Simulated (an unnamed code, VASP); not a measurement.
# AgCl (Chlorargyrite) in two plane-wave programs, part 2 of 2

One calculation is typed for both programs; each brings its own data sets. How far apart do they land? The cell is taken from a series of runs on this material, whose earlier steps may have relaxed, scaled, displaced or heated it; both programs get it as it stands.

VASP 6.6.1 and the unnamed code.

So far: Set-up; the unnamed code: zone-centre phonons, LDA.

## (3) VASP: zone-centre phonons, LDA

Level of this step: LDA; plane waves and PAW (Ag, Cl) (VASP).

The same cell, functional (in two slightly different forms) and mesh now go to VASP, with its own data sets.

Lines of VASP's logs that name or quote its potential files are left out.

The input, INCAR:

```
SYSTEM = AgCl
PREC = Accurate
ENCUT = 500
EDIFF = 1E-08
NELM = 120
ISMEAR = 0
SIGMA = 0.01
LREAL = .FALSE.
ALGO = Normal
GGA = PW92
NBANDS = 15
LASPH = .TRUE.
LORBIT = 11
LWAVE = .FALSE.
LCHARG = .FALSE.
ISIF = 2
IBRION = 8
LEPSILON = .TRUE.
GGA_COMPAT = .FALSE.
EFERMI = MIDGAP
KPAR = 2
```

The input, POSCAR:

```
AgCl
1.0
    0.0000000000      2.6903865140      2.6903865140
    2.6903865140      0.0000000000      2.6903865140
    2.6903865140      2.6903865140      0.0000000000
Ag Cl
1 1
Direct
    0.0000000000      0.0000000000      0.0000000000
    0.5000000000      0.5000000000      0.5000000000
```

The input, KPOINTS:

```
Automatic mesh
0
Gamma
8 8 8
0 0 0
```

Potentials, in the order of the species: Ag and Cl (LDA family, release 64).

Run with:

```sh
> mpirun -np 2 vasp_std
```

Numbers of over 12 decimals in the logs are rounded to 6 here.

The log of the run:

```text
[banner, memory and clock lines left out]
running    2 mpi-ranks, on    1 nodes
 distrk:  each k-point on    1 cores,    2 groups
 distr:  one band on    1 cores,    1 groups

 POSCAR found type information on POSCAR AgCl
 POSCAR found :  2 types and       2 ions
|                                                                             |
|               ----> ADVICE to this user running VASP <----                  |
|                                                                             |
|     You enforced a specific xc type in the INCAR file but a different       |
|     [... a line on the potential file left out ...]
|     I HOPE YOU KNOW WHAT YOU ARE DOING!                                     |
|                                                                             |

 LDA part: xc-table for (Slater(with rela. corr.)+PW92), standard interpolation
 POSCAR, INCAR and KPOINTS ok, starting setup
 FFT: planning ... GRIDC
 FFT: planning ... GRID_SOFT
 FFT: planning ... GRID
 WAVECAR not read
 entering main loop
       N       E                     dE             d eps       ncg     rms          rms(c)
DAV:   1     0.979053550284E+02    0.97905E+02   -0.86553E+03   886   0.106E+03
DAV:   2    -0.344274594885E+01   -0.10135E+03   -0.94403E+02  1059   0.233E+02
DAV:   3    -0.691971884099E+01   -0.34770E+01   -0.34701E+01  1059   0.456E+01
DAV:   4    -0.694341854396E+01   -0.23700E-01   -0.23697E-01  1122   0.415E+00
DAV:   5    -0.694373236936E+01   -0.31383E-03   -0.31382E-03  1066   0.464E-01    0.818E+00
DAV:   6    -0.679657033151E+01    0.14716E+00   -0.25320E-01  1133   0.714E+00    0.531E+00
DAV:   7    -0.678987192819E+01    0.66984E-02   -0.66393E-02  1052   0.185E+00    0.214E+00
DAV:   8    -0.678754407516E+01    0.23279E-02   -0.36069E-03  1017   0.591E-01    0.253E-01
DAV:   9    -0.678746119136E+01    0.82884E-04   -0.34318E-04  1150   0.237E-01    0.306E-02
DAV:  10    -0.678746621438E+01   -0.50230E-05   -0.14967E-05  1038   0.403E-02    0.113E-02
DAV:  11    -0.678746658151E+01   -0.36713E-06   -0.76057E-07  1143   0.841E-03    0.330E-03
DAV:  12    -0.678746651744E+01    0.64071E-07   -0.18959E-07  1094   0.321E-03    0.113E-03
DAV:  13    -0.678746651835E+01   -0.90608E-09   -0.20645E-08  1010   0.113E-03
   1 F= -.67874665E+01 E0= -.67874665E+01  d E =0.000000E+00
 Linear response reoptimize wavefunctions to high precision
DAV:   1    -0.678746651819E+01    0.16098E-09   -0.13091E-10   764   0.107E-04
DAV:   2    -0.678746651812E+01    0.67757E-10   -0.17106E-11   610   0.354E-05
 Linear response G [H, r] |phi>, progress :
  Direction:   1
       N       E                     dE             d eps       ncg     rms
RMM:   1    -0.806265735608E+02   -0.80627E+02   -0.48262E+01  1962   0.707E+01
RMM:   2    -0.704308516599E+02    0.10196E+02   -0.44176E+00  1435   0.154E+01
RMM:   3    -0.704573019858E+02   -0.26450E-01   -0.53471E-02  1448   0.166E+00
RMM:   4    -0.704578008167E+02   -0.49883E-03   -0.87639E-04  1516   0.214E-01
RMM:   5    -0.704578227678E+02   -0.21951E-04   -0.35581E-06  1558   0.304E-02
RMM:   6    -0.704578244541E+02   -0.16863E-05    0.10378E-06  1590   0.497E-03
RMM:   7    -0.704578246361E+02   -0.18196E-06    0.45775E-06  1585   0.138E-03
RMM:   8    -0.704578235822E+02    0.10539E-05    0.35557E-05  1311   0.836E-04
RMM:   9    -0.704578247918E+02   -0.12096E-05   -0.17224E-05  1033   0.772E-04
RMM:  10    -0.704578247902E+02    0.16771E-08   -0.35585E-05   984   0.770E-04
RMM:  11    -0.704578247922E+02   -0.20058E-08   -0.40603E-05   953   0.771E-04
 Linear response G [H, r] |phi>, progress :
  Direction:   2
       N       E                     dE             d eps       ncg     rms
RMM:   1    -0.807592123813E+02   -0.80759E+02   -0.68476E+01  1909   0.688E+01
RMM:   2    -0.745119839937E+02    0.62472E+01   -0.34147E+00  1416   0.137E+01
RMM:   3    -0.745418314224E+02   -0.29847E-01   -0.44383E-02  1438   0.156E+00
RMM:   4    -0.745424170848E+02   -0.58566E-03   -0.85109E-04  1516   0.203E-01
RMM:   5    -0.745424327965E+02   -0.15712E-04   -0.16741E-05  1539   0.289E-02
RMM:   6    -0.745424331089E+02   -0.31238E-06   -0.14949E-06  1581   0.468E-03
RMM:   7    -0.745424331350E+02   -0.26136E-07   -0.13488E-06  1563   0.126E-03
RMM:   8    -0.745424331066E+02    0.28406E-07    0.81842E-07  1280   0.749E-04
RMM:   9    -0.745424330474E+02    0.59246E-07    0.27620E-05  1012   0.690E-04
RMM:  10    -0.745424330505E+02   -0.31107E-08    0.37229E-05   959   0.688E-04
RMM:  11    -0.745424330538E+02   -0.32957E-08    0.22143E-05   902   0.690E-04
 Linear response G [H, r] |phi>, progress :
  Direction:   3
       N       E                     dE             d eps       ncg     rms
RMM:   1    -0.749975133759E+02   -0.74998E+02    0.12795E+01  1821   0.690E+01
RMM:   2    -0.685163845528E+02    0.64811E+01   -0.35376E+00  1430   0.137E+01
RMM:   3    -0.685452150408E+02   -0.28830E-01   -0.48200E-02  1431   0.150E+00
RMM:   4    -0.685458057484E+02   -0.59071E-03   -0.77174E-04  1497   0.191E-01
RMM:   5    -0.685458208299E+02   -0.15082E-04   -0.11839E-05  1526   0.270E-02
RMM:   6    -0.685458216998E+02   -0.86984E-06   -0.10126E-06  1534   0.442E-03
RMM:   7    -0.685458217801E+02   -0.80282E-07   -0.97258E-07  1473   0.120E-03
RMM:   8    -0.685458218920E+02   -0.11197E-06   -0.71173E-07  1178   0.730E-04
[...]
RMM:   2    -0.541371049335E+00   -0.25771E-01   -0.95563E-03  2917   0.600E-01    0.106E+00
RMM:   3    -0.517144112095E+00    0.24227E-01   -0.21505E-02  2761   0.753E-01    0.541E-01
RMM:   4    -0.519775447180E+00   -0.26313E-02   -0.12063E-02  2874   0.586E-01    0.159E-01
RMM:   5    -0.524083741588E+00   -0.43083E-02   -0.39378E-04  2827   0.137E-01    0.148E-02
RMM:   6    -0.524363500702E+00   -0.27976E-03   -0.22171E-05  2922   0.308E-02    0.710E-03
RMM:   7    -0.524500556192E+00   -0.13706E-03   -0.16492E-06  2900   0.824E-03    0.260E-03
RMM:   8    -0.524524036105E+00   -0.23480E-04   -0.22294E-07  2991   0.254E-03    0.807E-04
RMM:   9    -0.524530231370E+00   -0.61953E-05   -0.45110E-07  2970   0.122E-03    0.894E-05
RMM:  10    -0.524530397728E+00   -0.16636E-06   -0.17294E-06  2927   0.267E-04    0.183E-05
RMM:  11    -0.524530458103E+00   -0.60375E-07   -0.48809E-08  1578   0.545E-05    0.495E-06
 change of polarisation eV/A/(eV/A) component  1 :     1.014     0.232     0.069
 dielectric tensor                  component  1 :     5.711     1.076     0.322
 Linear response to external field, progress :
  Direction:   2
       N       E                     dE             d eps       ncg     rms          rms(c)
RMM:   1    -0.514830686689E+00   -0.51483E+00   -0.21281E+00  3589   0.336E+00
RMM:   2    -0.541368019801E+00   -0.26537E-01   -0.96494E-03  2921   0.605E-01    0.106E+00
RMM:   3    -0.517140181329E+00    0.24228E-01   -0.21516E-02  2771   0.753E-01    0.541E-01
RMM:   4    -0.519773188401E+00   -0.26330E-02   -0.12060E-02  2881   0.587E-01    0.159E-01
RMM:   5    -0.524084065508E+00   -0.43109E-02   -0.39393E-04  2837   0.137E-01    0.148E-02
RMM:   6    -0.524362843033E+00   -0.27878E-03   -0.22058E-05  2922   0.307E-02    0.708E-03
RMM:   7    -0.524500618801E+00   -0.13778E-03   -0.16597E-06  2909   0.825E-03    0.259E-03
RMM:   8    -0.524524000416E+00   -0.23382E-04   -0.25785E-07  3002   0.253E-03    0.804E-04
RMM:   9    -0.524530239718E+00   -0.62393E-05   -0.71235E-07  2968   0.122E-03    0.886E-05
RMM:  10    -0.524530406897E+00   -0.16718E-06   -0.34662E-06  2944   0.264E-04    0.184E-05
RMM:  11    -0.524530471394E+00   -0.64497E-07    0.92630E-09  1607   0.531E-05    0.498E-06
 change of polarisation eV/A/(eV/A) component  2 :     0.230     1.014    -0.014
 dielectric tensor                  component  2 :     1.070     5.711    -0.064
 Linear response to external field, progress :
  Direction:   3
       N       E                     dE             d eps       ncg     rms          rms(c)
RMM:   1    -0.514861067504E+00   -0.51486E+00   -0.21284E+00  3589   0.336E+00
RMM:   2    -0.541368356503E+00   -0.26507E-01   -0.96476E-03  2915   0.605E-01    0.106E+00
RMM:   3    -0.517143557346E+00    0.24225E-01   -0.21477E-02  2769   0.753E-01    0.541E-01
RMM:   4    -0.519776081491E+00   -0.26325E-02   -0.12058E-02  2879   0.586E-01    0.159E-01
RMM:   5    -0.524084930815E+00   -0.43088E-02   -0.39397E-04  2829   0.137E-01    0.147E-02
RMM:   6    -0.524363643250E+00   -0.27871E-03   -0.22143E-05  2920   0.308E-02    0.707E-03
RMM:   7    -0.524500618768E+00   -0.13698E-03   -0.16239E-06  2898   0.823E-03    0.258E-03
RMM:   8    -0.524524116036E+00   -0.23497E-04   -0.12307E-07  3011   0.253E-03    0.799E-04
RMM:   9    -0.524530287699E+00   -0.61717E-05    0.22855E-07  2978   0.121E-03    0.887E-05
RMM:  10    -0.524530447146E+00   -0.15945E-06    0.14513E-06  2944   0.265E-04    0.182E-05
RMM:  11    -0.524530512334E+00   -0.65188E-07    0.68655E-08  1587   0.549E-05    0.494E-06
 change of polarisation eV/A/(eV/A) component  3 :     0.067     0.143     1.014
 dielectric tensor                  component  3 :     0.313     0.665     5.711
 Linear response DOF=           2
 Linear response progress:
  Degree of freedom:   1/  2
       N       E                     dE             d eps       ncg     rms          rms(c)
RMM:   1    -0.306707032300E+00   -0.30671E+00   -0.21947E-01  2728   0.363E+00
RMM:   2    -0.302549740128E+00    0.41573E-02   -0.24664E-03  2700   0.374E-01    0.562E-02
RMM:   3    -0.302436960553E+00    0.11278E-03   -0.26547E-05  3041   0.411E-02    0.365E-02
RMM:   4    -0.302306999345E+00    0.12996E-03   -0.36126E-06  3088   0.145E-02    0.132E-03
RMM:   5    -0.302317616369E+00   -0.10617E-04   -0.40401E-08  3138   0.140E-03    0.881E-04
RMM:   6    -0.302324810259E+00   -0.71939E-05   -0.96746E-09  3098   0.683E-04    0.101E-04
RMM:   7    -0.302325518592E+00   -0.70833E-06   -0.40183E-09  3205   0.140E-04    0.410E-05
RMM:   8    -0.302325350949E+00    0.16764E-06   -0.36261E-09  3231   0.498E-05    0.197E-05
RMM:   9    -0.302325161898E+00    0.18905E-06   -0.48021E-09  3196   0.448E-05    0.885E-07
RMM:  10    -0.302325153202E+00    0.86958E-08   -0.74329E-09  2698   0.347E-05    0.461E-07
 first order change of Fermi-energy  -0.23269E-03
 force on displaced ion       1 direction 1 :  -1.491   0.000   0.000
 Born effective charge ion    1 direction 1 :   1.415   0.000   0.000
 Linear response progress:
  Degree of freedom:   2/  2
       N       E                     dE             d eps       ncg     rms          rms(c)
RMM:   1    -0.185433401201E+00   -0.18543E+00    0.43315E-02  4036   0.265E+00
RMM:   2    -0.184066467557E+00    0.13669E-02   -0.18485E-03  2759   0.310E-01    0.725E-02
RMM:   3    -0.184262256674E+00   -0.19579E-03   -0.41136E-05  2850   0.442E-02    0.377E-02
RMM:   4    -0.184483888578E+00   -0.22163E-03   -0.19179E-05  2861   0.258E-02    0.482E-03
RMM:   5    -0.184476983231E+00    0.69053E-05   -0.90698E-07  2914   0.632E-03    0.245E-03
RMM:   6    -0.184478275310E+00   -0.12921E-05   -0.15951E-08  2893   0.760E-04    0.137E-03
RMM:   7    -0.184483911763E+00   -0.56365E-05   -0.43612E-08  2753   0.729E-04    0.176E-04
RMM:   8    -0.184483211426E+00    0.70034E-06   -0.18033E-08  2987   0.166E-04    0.102E-04
RMM:   9    -0.184482320490E+00    0.89094E-06   -0.30326E-08  2951   0.154E-04    0.715E-06
RMM:  10    -0.184482297240E+00    0.23250E-07   -0.22125E-07  3074   0.576E-05    0.222E-06
RMM:  11    -0.184482310693E+00   -0.13453E-07   -0.14159E-07  2770   0.427E-05    0.346E-07
RMM:  12    -0.184482307707E+00    0.29854E-08   -0.33513E-08  1946   0.407E-05    0.379E-07
 first order change of Fermi-energy   0.72871E-03
 force on displaced ion       2 direction 1 :  -1.490   0.000   0.000
 Born effective charge ion    2 direction 1 :  -1.418   0.000   0.000
 Born effective charges drift removed
 Linear response finished
```

OUTCAR, selected parts (step 3):

```text
ion  position               nearest neighbor table
   1  0.000  0.000  0.000-   2 2.69   2 2.69   2 2.69   2 2.69   2 2.69   2 2.69
   2  0.500  0.500  0.500-   1 2.69   1 2.69   1 2.69   1 2.69   1 2.69   1 2.69

  LATTYP: Found a face centered cubic cell.
 ALAT       =     5.3807730280

 Subroutine GETGRP returns: Found 48 space group operations
 (whereof 48 operations were pure point group operations)

The static configuration has the point symmetry O_h .

 Found     29 irreducible k-points:

   k-points           NKPTS =     29   k-points in BZ     NKDIM =     29   number of bands    NBANDS=     15

   dimension x,y,z NGX =    28 NGY =   28 NGZ =   28
   dimension x,y,z NGXF=    56 NGYF=   56 NGZF=   56

   ENCUT  =  500.0 eV  36.75 Ry    6.06 a.u.   6.94  6.94  6.94*2*pi/ulx,y,z

   NELECT =      18.0000    total number of electrons

 k-points in reciprocal lattice and weights: Automatic mesh
   0.00000000  0.00000000  0.00000000       0.002
   0.12500000  0.00000000  0.00000000       0.016
   0.25000000  0.00000000  0.00000000       0.016
   0.37500000  0.00000000  0.00000000       0.016
   0.50000000  0.00000000  0.00000000       0.008
   0.12500000  0.12500000  0.00000000       0.012
   0.25000000  0.12500000  0.00000000       0.047
   0.37500000  0.12500000  0.00000000       0.047
   0.50000000  0.12500000  0.00000000       0.047
[...]
-0.37500000  0.50000000  0.12500000       0.023
  -0.25000000  0.50000000  0.25000000       0.012

 average (electrostatic) potential at core
       1 -72.7193       2 -94.7685

  Total       -0.2423320     -0.2423320     -0.2423320      0.0000000      0.0000000     -0.0000000
  in kB       -9.9689029     -9.9689029     -9.9689029      0.0000000      0.0000000     -0.0000000
  external PRESSURE =      -9.9689029 kB  Pullay stress =       0.0000000 kB

  energy-cutoff  :      500.00
  volume of cell :       38.95
      direct lattice vectors                 reciprocal lattice vectors
     0.000000000  2.690386514  2.690386514    -0.185846902  0.185846902  0.185846902
     2.690386514  0.000000000  2.690386514     0.185846902 -0.185846902  0.185846902
     2.690386514  2.690386514  0.000000000     0.185846902  0.185846902 -0.185846902

 POSITION                                       TOTAL-FORCE (eV/Angst)
 -----------------------------------------------------------------------------------
      0.00000      0.00000      0.00000        -0.000000     -0.000000     -0.000000
      2.69039      2.69039      2.69039         0.000000      0.000000      0.000000
 -----------------------------------------------------------------------------------
    total drift:                                0.000000      0.000000      0.000000

 MACROSCOPIC STATIC DIELECTRIC TENSOR (including local field effects in DFT)
 ------------------------------------------------------
           5.710782    -0.000000     0.000000
           0.000000     5.710782     0.000000
          -0.000000     0.000000     5.710782
 ------------------------------------------------------

 PIEZOELECTRIC TENSOR (including local field effects)  for field in x, y, z        (C/m^2)
          XX          YY          ZZ          XY          YZ          ZX
  --------------------------------------------------------------------------------
  x     0.00000     0.00000     0.00000     0.00000     0.00000     0.00000
  y     0.00000     0.00000     0.00000     0.00000     0.00000     0.00000
  z     0.00000     0.00000     0.00000     0.00000     0.00000     0.00000

 BORN EFFECTIVE CHARGES (including local field effects) (in |e|, cummulative output)
 ---------------------------------------------------------------------------------
 ion    1
    1     1.41638     0.00000     0.00000
    2     0.00000     1.41638     0.00000
    3     0.00000     0.00000     1.41638
 ion    2
    1    -1.41638     0.00000     0.00000
    2     0.00000    -1.41638     0.00000
    3     0.00000     0.00000    -1.41638

 Eigenvectors and eigenvalues of the dynamical matrix
 ----------------------------------------------------

   1 f  =    3.694341 THz    23.212228 2PiTHz  123.229944 cm-1    15.278559 meV
             X         Y         Z           dx          dy          dz
      0.000000  0.000000  0.000000    -0.497556    0.000000    0.000000
      2.690387  2.690387  2.690387     0.867432    0.000000    0.000000

   2 f  =    3.694341 THz    23.212228 2PiTHz  123.229944 cm-1    15.278559 meV
             X         Y         Z           dx          dy          dz
      0.000000  0.000000  0.000000     0.000000    0.497556    0.000000
      2.690387  2.690387  2.690387     0.000000   -0.867432    0.000000

   3 f  =    3.694341 THz    23.212228 2PiTHz  123.229944 cm-1    15.278559 meV
             X         Y         Z           dx          dy          dz
      0.000000  0.000000  0.000000     0.000000    0.000000   -0.497556
      2.690387  2.690387  2.690387     0.000000    0.000000    0.867432

   4 f/i=    0.000830 THz     0.005213 2PiTHz    0.027673 cm-1     0.003431 meV
             X         Y         Z           dx          dy          dz
      0.000000  0.000000  0.000000     0.000000   -0.867432    0.000000
      2.690387  2.690387  2.690387     0.000000   -0.497556    0.000000

   5 f/i=    0.000830 THz     0.005213 2PiTHz    0.027673 cm-1     0.003431 meV
             X         Y         Z           dx          dy          dz
      0.000000  0.000000  0.000000     0.000000    0.000000    0.867432
      2.690387  2.690387  2.690387     0.000000    0.000000    0.497556

   6 f/i=    0.000830 THz     0.005213 2PiTHz    0.027673 cm-1     0.003431 meV
             X         Y         Z           dx          dy          dz
      0.000000  0.000000  0.000000    -0.867432    0.000000    0.000000
      2.690387  2.690387  2.690387    -0.497556    0.000000    0.000000

 MACROSCOPIC STATIC DIELECTRIC TENSOR IONIC CONTRIBUTION
 ------------------------------------------------------
           6.253564    -0.000000     0.000000
          -0.000000     6.253564    -0.000000
           0.000000    -0.000000     6.253564
 ------------------------------------------------------

 ELASTIC MODULI CONTR FROM IONIC RELAXATION (kBar)
 Direction    XX          YY          ZZ          XY          YZ          ZX
 --------------------------------------------------------------------------------
 XX           0.0000      0.0000      0.0000      0.0000      0.0000      0.0000
 YY           0.0000      0.0000      0.0000      0.0000      0.0000      0.0000
 ZZ           0.0000      0.0000      0.0000      0.0000      0.0000      0.0000
 XY           0.0000      0.0000      0.0000      0.0000      0.0000      0.0000
 YZ           0.0000      0.0000      0.0000      0.0000      0.0000      0.0000
 ZX           0.0000      0.0000      0.0000      0.0000      0.0000      0.0000
 --------------------------------------------------------------------------------

 PIEZOELECTRIC TENSOR IONIC CONTR  for field in x, y, z        (C/m^2)
          XX          YY          ZZ          XY          YZ          ZX
  --------------------------------------------------------------------------------
  x     0.00000     0.00000     0.00000     0.00000     0.00000     0.00000
  y     0.00000     0.00000     0.00000     0.00000     0.00000     0.00000
  z     0.00000     0.00000     0.00000     0.00000     0.00000     0.00000
```

## (4) Side by side

Known differences besides the potentials themselves: fixed occupations in the unnamed code, narrow Gaussian smearing in VASP; VASP's run holds the zone centre alone; VASP's response is taken on the typed mesh, the unnamed code refines its own for the field response alone; the data sets hold 26 valence electrons in the unnamed code (on its default PAW (the set named soft_2) files) and 18 in VASP; the cutoff is 420 eV in the unnamed code and 500 eV in VASP; VASP's log shows a relativistic correction to its local exchange, the unnamed code's none. Total energies have different zeros and are not compared.

Both answers:

```csv
quantity,unnamed code,VASP,difference
ε∞ xx,5.81,5.71,+1.69 %
ε∞ yy,5.81,5.71,+1.69 %
ε∞ zz,5.81,5.71,+1.69 %
Born charge of Ag1 (mean of the diagonal) (e),1.42,1.42,0.00
Born charge of Cl2 (mean of the diagonal) (e),-1.42,-1.42,0.00
optical mode 1 to 3 (cm⁻¹),122.8,123.2,-0.38 %
```

Modes are paired by rising frequency, not by their patterns, so a pair may set unlike modes beside each other; they are those without the splitting of longitudinal modes.

## (5) Outcome

```yaml
r_m_s_difference_of_the_optical_zone_centre_modes_each_program_s_sorted_by_frequency_zone_centre_phonons_lda: 0.47 cm⁻¹
difference_in_eps_infinity_xx_zone_centre_phonons_lda: +1.7 %
```

**Reading.** The r.m.s. difference of the optical zone-centre modes, each program's sorted by frequency is 0.47 cm⁻¹ (zone-centre phonons, LDA). The data sets hold unlike numbers of valence electrons (26 in the unnamed code and 18 in VASP), so part of the differences may come from the potentials. Among the rows given in per cent, the largest difference of the zone-centre phonons, LDA pair is in ε∞ xx, +1.7 %. Such differences can come from data sets, numerical settings and the points named under the comparisons, not from the functional's error against experiment.

[Lines on the potential files, build, host, timing and source positions are cut from VASP's logs without a mark.]

[Logs are printed without paths, hosts, clocks, repeated set-up lines and the standing remarks that a program may print on its own settings, such as how far it seeks lower states.]

[Hosts, paths, dates, database ids (printed as entryN), source tags and the programs' standing remarks are cut or masked in the printed files.]

[VASP runs that did not converge can be left out without a line of their own.]
